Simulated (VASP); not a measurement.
# AlInSb2 (P-4m2) in VASP: single point with r2SCAN

Aim: the single point of AlInSb2 with r2SCAN.

All numbers are computed with VASP 6.6.1; they aren't measurements. Logs are shortened: lines on timing, memory, paths and dates and some standing lists are left out, and cuts for length are marked.

## 1. The cell of the first run

The structure is tetragonal, space group P-4m2 (No. 115). The conventional cell has a = 4.506 Å, b = 4.506 Å, c = 6.349 Å, α = 90.00°, β = 90.00°, γ = 90.00°. Within 3.6 Å of Al (site symmetry -4m2) lie 4 Sb at 2.70 Å. Within 3.7 Å of In (site symmetry -4m2) lie 4 Sb at 2.82 Å. Sb (site symmetry 2mm) has 2 Al at 2.70 Å and 2 In at 2.82 Å within 3.6 Å.

## 2. Single point, r2SCAN

The input, POSCAR:

```
AlInSb2
1.0
    4.5061655400      0.0000000000      0.0000000000
    0.0000000000      4.5061655400      0.0000000000
    0.0000000000      0.0000000000      6.3488229900
Al In Sb
1 1 2
Direct
    0.0000000000      0.0000000000      0.0000000000
    0.5000000000      0.5000000000      0.5000000000
    0.0000000000      0.5000000000      0.2333653700
    0.5000000000      0.0000000000      0.7666346300
```

The input, INCAR.step1:

```
SYSTEM = AlInSb2
  PREC = Accurate
  ENCUT = 520
  ISMEAR = 0
  SIGMA = 0.05
  LREAL = .FALSE.
  LASPH = .TRUE.
  NELM = 80
  NBANDS = 21
  GGA = PE
  ALGO = Normal
  EDIFF = 1E-4
  LWAVE = .TRUE.
  LCHARG = .FALSE.
```

The input, INCAR.step2:

```
SYSTEM = AlInSb2
  PREC = Accurate
  ENCUT = 520
  EDIFF = 1E-7
  ISMEAR = 0
  SIGMA = 0.05
  LREAL = .FALSE.
  LASPH = .TRUE.
  NELM = 80
  ALGO = Normal
  ISIF = 2
  LWAVE = .FALSE.
  LCHARG = .FALSE.
  METAGGA = R2SCAN
  LMIXTAU = .TRUE.
  NBANDS = 21
  ISTART = 1
```

The input, KPOINTS:

```
Automatic mesh
0
G
  6 6 4
  0 0 0
```

Potentials or basis: VASP PAW PBE potentials, release 64 (Al, In_d, Sb).

Launch:

```
> cat potpaw_PBE.64/Al/POTCAR potpaw_PBE.64/In_d/POTCAR potpaw_PBE.64/Sb/POTCAR > POTCAR
> cp INCAR.step1 INCAR
> mpirun -np 1 vasp_std > vasp.out
> cp INCAR.step2 INCAR
> mpirun -np 1 vasp_std > vasp.out
```

OUTCAR:

```text
SYSTEM = AlInSb2
   PREC = Accurate
   ENCUT = 520
   EDIFF = 1E-7
   ISMEAR = 0
   LREAL = .FALSE.
   LASPH = .TRUE.
   NELM = 80
   ISIF = 2
   METAGGA = R2SCAN
   ISTART = 1

 ion  position               nearest neighbor table
   1  0.000  0.000  0.000-   3 2.70   4 2.70   3 2.70   4 2.70
   2  0.500  0.500  0.500-   3 2.82   4 2.82   4 2.82   3 2.82
   3  0.000  0.500  0.233-   1 2.70   1 2.70   2 2.82   2 2.82
   4  0.500  0.000  0.767-   1 2.70   1 2.70   2 2.82   2 2.82

  LATTYP: Found a simple tetragonal cell.
 ALAT       =     4.5061655400
 C/A-ratio  =     1.4089191650

  Lattice vectors:

 A1 = (   4.5061655400,   0.0000000000,   0.0000000000)
 A2 = (   0.0000000000,   4.5061655400,   0.0000000000)
 A3 = (   0.0000000000,   0.0000000000,   6.3488229900)

Analysis of symmetry for initial positions (statically):
=====================================================================
 Subroutine PRICEL returns:
 Original cell was already a primitive cell.

 Routine SETGRP: Setting up the symmetry group for a
 simple tetragonal supercell.

 Subroutine GETGRP returns: Found  8 space group operations
 (whereof  8 operations were pure point group operations)
 out of a pool of 16 trial point group operations.

The static configuration has the point symmetry D_2d.

Analysis of symmetry for dynamics (positions and initial velocities):
=====================================================================
 Subroutine PRICEL returns:
 Original cell was already a primitive cell.

 Routine SETGRP: Setting up the symmetry group for a
 simple tetragonal supercell.

 Subroutine GETGRP returns: Found  8 space group operations
 (whereof  8 operations were pure point group operations)
 out of a pool of 16 trial point group operations.

The dynamic configuration has the point symmetry D_2d.

 Subroutine INISYM returns: Found  8 space group operations
 (whereof  8 operations are pure point group operations),
 and found     1 'primitive' translations

----------------------------------------------------------------------------------------

                                     Primitive cell

  volume of cell :     128.9162

  direct lattice vectors                    reciprocal lattice vectors
     4.506165540  0.000000000  0.000000000     0.221918168  0.000000000  0.000000000
     0.000000000  4.506165540  0.000000000     0.000000000  0.221918168  0.000000000
     0.000000000  0.000000000  6.348822990     0.000000000  0.000000000  0.157509510

  length of vectors
     4.506165540  4.506165540  6.348822990     0.221918168  0.221918168  0.157509510

  position of ions in fractional coordinates (direct lattice)
     0.000000000  0.000000000  0.000000000
     0.500000000  0.500000000  0.500000000
     0.000000000  0.500000000  0.233365370
     0.500000000  0.000000000  0.766634630

  ion indices of the primitive-cell ions
   primitive index   ion index
                 1           1
                 2           2
                 3           3
                 4           4

----------------------------------------------------------------------------------------

 KPOINTS: Automatic mesh

Automatic generation of k-mesh.
 Grid dimensions read from file:
 generate k-points for:    6    6    4

 Generating k-lattice:

  Cartesian coordinates                     Fractional coordinates (reciprocal lattice)
     0.036986361  0.000000000  0.000000000     0.166666667  0.000000000  0.000000000
     0.000000000  0.036986361  0.000000000     0.000000000  0.166666667  0.000000000
     0.000000000  0.000000000  0.039377378     0.000000000  0.000000000  0.250000000

  Length of vectors
     0.036986361  0.036986361  0.039377378

  Shift w.r.t. Gamma in fractional coordinates (k-lattice)
     0.000000000  0.000000000  0.000000000

 Subroutine IBZKPT returns following result:
 ===========================================

 Found     30 irreducible k-points:

 Following reciprocal coordinates:
            Coordinates               Weight
  0.000000  0.000000  0.000000      1.000000
  0.166667  0.000000  0.000000      4.000000
  0.333333  0.000000  0.000000      4.000000
  0.500000  0.000000  0.000000      2.000000
  0.166667  0.166667  0.000000      4.000000
  0.333333  0.166667  0.000000      8.000000
[... 16 lines left out ...]
  0.333333  0.000000  0.500000      4.000000
  0.500000  0.000000  0.500000      2.000000
 [... further k-points ...]
   k-points           NKPTS =     30   k-points in BZ     NKDIM =     30   number of bands    NBANDS=     21
   number of dos      NEDOS =    301   number of ions     NIONS =      4
   total plane-waves  NPLWV =  62208
   dimension x,y,z NGX =    36 NGY =   36 NGZ =   48
   dimension x,y,z NGXF=    72 NGYF=   72 NGZF=   96
   ions per type =               1   1   2
   NGX,Y,Z   is equivalent  to a cutoff of  13.28, 13.28, 12.57 a.u.
   NGXF,Y,Z  is equivalent  to a cutoff of  26.56, 26.56, 25.14 a.u.
 SYSTEM =  AlInSb2
   PREC   = accura    normal or accurate (medium, high low for compatibility)
   ISTART =      1    job   : 0-new  1-cont  2-samecut
   ICHARG =      0    charge: 1-file 2-atom 10-const
   ISPIN  =      1    spin polarized calculation?
   LNONCOLLINEAR =      F non collinear calculations
   LSORBIT =      F    spin-orbit coupling
   LASPH  =      T    aspherical Exc in radial PAW
   ENCUT  =  520.0 eV  38.22 Ry    6.18 a.u.   8.38  8.38 11.80*2*pi/ulx,y,z
   NELM   =     80;   NELMIN=  2; NELMDL=  0     # of ELM steps
   EDIFF  = 0.1E-06   stopping-criterion for ELM
   LREAL  =      F    real-space projection
   EDIFFG = 0.1E-05   stopping-criterion for IOM
   NSW    =      0    number of steps for IOM
   IBRION =     -1    ionic relax: 0-MD 1-quasi-New 2-CG
   NFREE  =      0    steps in history (QN), initial steepest desc. (CG)
   ISIF   =      2    stress and relaxation
   ISYM   =      2    0-nonsym 1-usesym 2-fastsym
   POTIM  = 0.5000    time-step for ionic-motion
   TEBEG  =    0.0;   TEEND  =   0.0 temperature during run
   PSTRESS=    0.0 pullay stress
   NELECT =      26.0000    total number of electrons
   NUPDOWN=      -1.0000    fix difference up-down
   EMIN   =  10.00;   EMAX   =-10.00  energy-range for DOS
   EFERMI =   0.00;   METHOD = LEGACY
   ISMEAR =     0;   SIGMA  =   0.05  broadening in eV -4-tet -1-fermi 0-gaus
   EFERMI_NEDOS =   21; number of points for ismear=-14 and -15
   IALGO  =     38    algorithm
   IMIX   =      4    mixing-type and parameters
     AMIX     =   0.40;   BMIX     =  1.00
     AMIX_MAG =   1.60;   BMIX_MAG =  1.00
  volume/ion in A,a.u.               =      32.23       217.49
  Fermi-wavevector in a.u.,A,eV,Ry     =   0.960056  1.814244 12.540604  0.921708
  Thomas-Fermi vector in A             =   2.089307
   LORBIT       =      0    0 simple, 1 ext, 2 COOP (PROOUT), +10 PAW based schemes
   METAGGA = R2SCAN    functional components
   LHFCALC =     F    Hartree Fock is set to
   AEXX    =    0.0000 exact exchange contribution
   IVDW    =     0    specifies the selected vdW correction
   LEPSILON=     F    determine dielectric tensor
   LRPA    =     F    only Hartree local field effects (RPA)
 non-spin polarized calculation
 Gauss-broadening in eV      SIGMA  =   0.05
  energy-cutoff  :      520.00
  volume of cell :      128.92
 maximum number of plane-waves:      3515
 NGX is ok and might be reduce to    36
   NGX = 17   NGY = 17   NGZ = 23

 number of electron      26.0000011 magnetization

 Free energy of the ion-electron system (eV)
  ---------------------------------------------------
  ext. energy  EPLUGINS =         0.00000000
  ---------------------------------------------------
  free energy    TOTEN  =       -81.66998667 eV

  energy without entropy =      -81.66998667  energy(sigma->0) =      -81.66998667

 E-fermi :   4.8577     XC(G=0):  -9.0700

 val. band max:        4.5742645590   @ k =   0.0000   0.0000   0.0000
 cond. band min:       5.5092210006   @ k =   0.0000   0.0000   0.0000
 fundamental gap:      0.9349564417
 Fermi energy:         4.8577439759

 k-point     1 :       0.0000    0.0000    0.0000
  band No.  band energies     occupation
      1     -10.3983      2.00000
      2     -10.3317      2.00000
      3     -10.3317      2.00000
      4     -10.2650      2.00000
      5     -10.2572      2.00000
      6      -6.4326      2.00000
[... 13 lines left out ...]
     20      11.1449      0.00000
     21      12.5788      0.00000

 k-point     2 :       0.1667    0.0000    0.0000
  band No.  band energies     occupation
      1     -10.3927      2.00000
      2     -10.3396      2.00000
      3     -10.3313      2.00000
      4     -10.2631      2.00000
      5     -10.2594      2.00000
      6      -6.2599      2.00000
[... 13 lines left out ...]
     20      11.5620      0.00000
     21      11.9701      0.00000

 k-point     3 :       0.3333    0.0000    0.0000
  band No.  band energies     occupation
      1     -10.3843      2.00000
      2     -10.3528      2.00000
      3     -10.3303      2.00000
      4     -10.2638      2.00000
      5     -10.2586      2.00000
      6      -5.7766      2.00000
[... 13 lines left out ...]
     20      10.5726      0.00000
     21      11.0217      0.00000
[... 457 lines left out ...]
 k-point    23 :       0.3333    0.0000    0.5000
  band No.  band energies     occupation
      1     -10.3864      2.00000
      2     -10.3531      2.00000
      3     -10.3305      2.00000
      4     -10.2638      2.00000
      5     -10.2576      2.00000
      6      -5.2663      2.00000
[... 13 lines left out ...]
     20      10.6816      0.00000
     21      11.3044      0.00000

 k-point    24 :       0.5000    0.0000    0.5000
  band No.  band energies     occupation
      1     -10.3856      2.00000
      2     -10.3565      2.00000
      3     -10.3300      2.00000
      4     -10.2660      2.00000
      5     -10.2551      2.00000
      6      -5.0685      2.00000
[... 13 lines left out ...]
     20      11.1203      0.00000
     21      11.4671      0.00000

 [... further k-points ...]

------------------------ aborting loop because EDIFF is reached ----------------------------------------

  FORCE on cell =-STRESS in cart. coord.  units (eV):
  Direction    XX          YY          ZZ          XY          YZ          ZX
  --------------------------------------------------------------------------------------
  -------------------------------------------------------------------------------------
  Total       -0.0608476     -0.0608476      0.0385258      0.0000000      0.0000000      0.0000000
  in kB       -0.7562172     -0.7562172      0.4788006      0.0000000      0.0000000      0.0000000
  external PRESSURE =      -0.3445446 kB  Pullay stress =       0.0000000 kB

 VOLUME and BASIS-vectors are now :
 -----------------------------------------------------------------------------
  energy-cutoff  :      520.00
  volume of cell :      128.92
      direct lattice vectors                 reciprocal lattice vectors
     4.506165540  0.000000000  0.000000000     0.221918168  0.000000000  0.000000000
     0.000000000  4.506165540  0.000000000     0.000000000  0.221918168  0.000000000
     0.000000000  0.000000000  6.348822990     0.000000000  0.000000000  0.157509510

 POSITION                                       TOTAL-FORCE (eV/Angst)
 -----------------------------------------------------------------------------------
      0.00000      0.00000      0.00000         0.000000      0.000000      0.000000
      2.25308      2.25308      3.17441         0.000000      0.000000      0.000000
      0.00000      2.25308      1.48160         0.000000      0.000000     -0.010899
      2.25308      0.00000      4.86723         0.000000      0.000000      0.010899
 -----------------------------------------------------------------------------------
    total drift:                                0.000000      0.000000      0.000000

  FREE ENERGIE OF THE ION-ELECTRON SYSTEM (eV)
  ---------------------------------------------------
  free  energy   TOTEN  =       -81.6699866749 eV

  energy  without entropy=      -81.6699866749  energy(sigma->0) =      -81.66998667
```

Run time: 1.9 min. Hardware: 1 thread of Intel Xeon 6975P-C (Granite Rapids), shared host; peak memory 0.3 GiB.

Results:

| Property | Result |
| --- | --- |
| Free energy | -81.6700 eV |
| Pressure | 0.0 GPa |
| Largest force | 0.011 eV/Å |
| Band gap on the k mesh | 0.93 eV |

Forces on the atoms (eV/Å):
```
Al   0.000  0.000  0.000
In   0.000  0.000  0.000
Sb   0.000  0.000 -0.011
Sb   0.000  0.000  0.011
```

Levels at points of the mesh, in eV from the valence-band top:
| k point | band 9 | band 10 | band 11 | band 12 | band 13 | band 14 | band 15 | band 16 | band 17 | band 18 |
| --- | --- | --- | --- | --- | --- | --- | --- | --- | --- | --- |
| (0.00, 0.00, 0.00) | -2.35 | -2.35 | -0.15 | 0.00 | 0.00 | 0.93 | 1.58 | 1.64 | 3.28 | 3.28 |
| (0.50, 0.00, 0.00) | -4.68 | -2.92 | -2.68 | -1.37 | -0.83 | 2.24 | 2.84 | 4.69 | 4.79 | 4.96 |
| (0.50, 0.50, 0.00) | -5.76 | -2.39 | -2.26 | -2.26 | -2.13 | 1.14 | 1.55 | 1.55 | 2.10 | 8.45 |
| (0.00, 0.00, 0.50) | -3.17 | -1.75 | -1.75 | -1.19 | -1.19 | 1.65 | 1.93 | 3.03 | 3.30 | 5.63 |
| (0.50, 0.00, 0.50) | -5.47 | -1.33 | -1.02 | -0.93 | -0.73 | 0.99 | 1.31 | 3.75 | 3.95 | 4.07 |
| (0.50, 0.50, 0.50) | -5.64 | -3.09 | -2.91 | -2.76 | -2.76 | 4.07 | 4.30 | 4.30 | 4.45 | 4.77 |

Caveat: the PAW data sets were made with another functional, which shifts forces and pressure a little; spin-orbit coupling is left out, which moves the levels of the heavy elements.
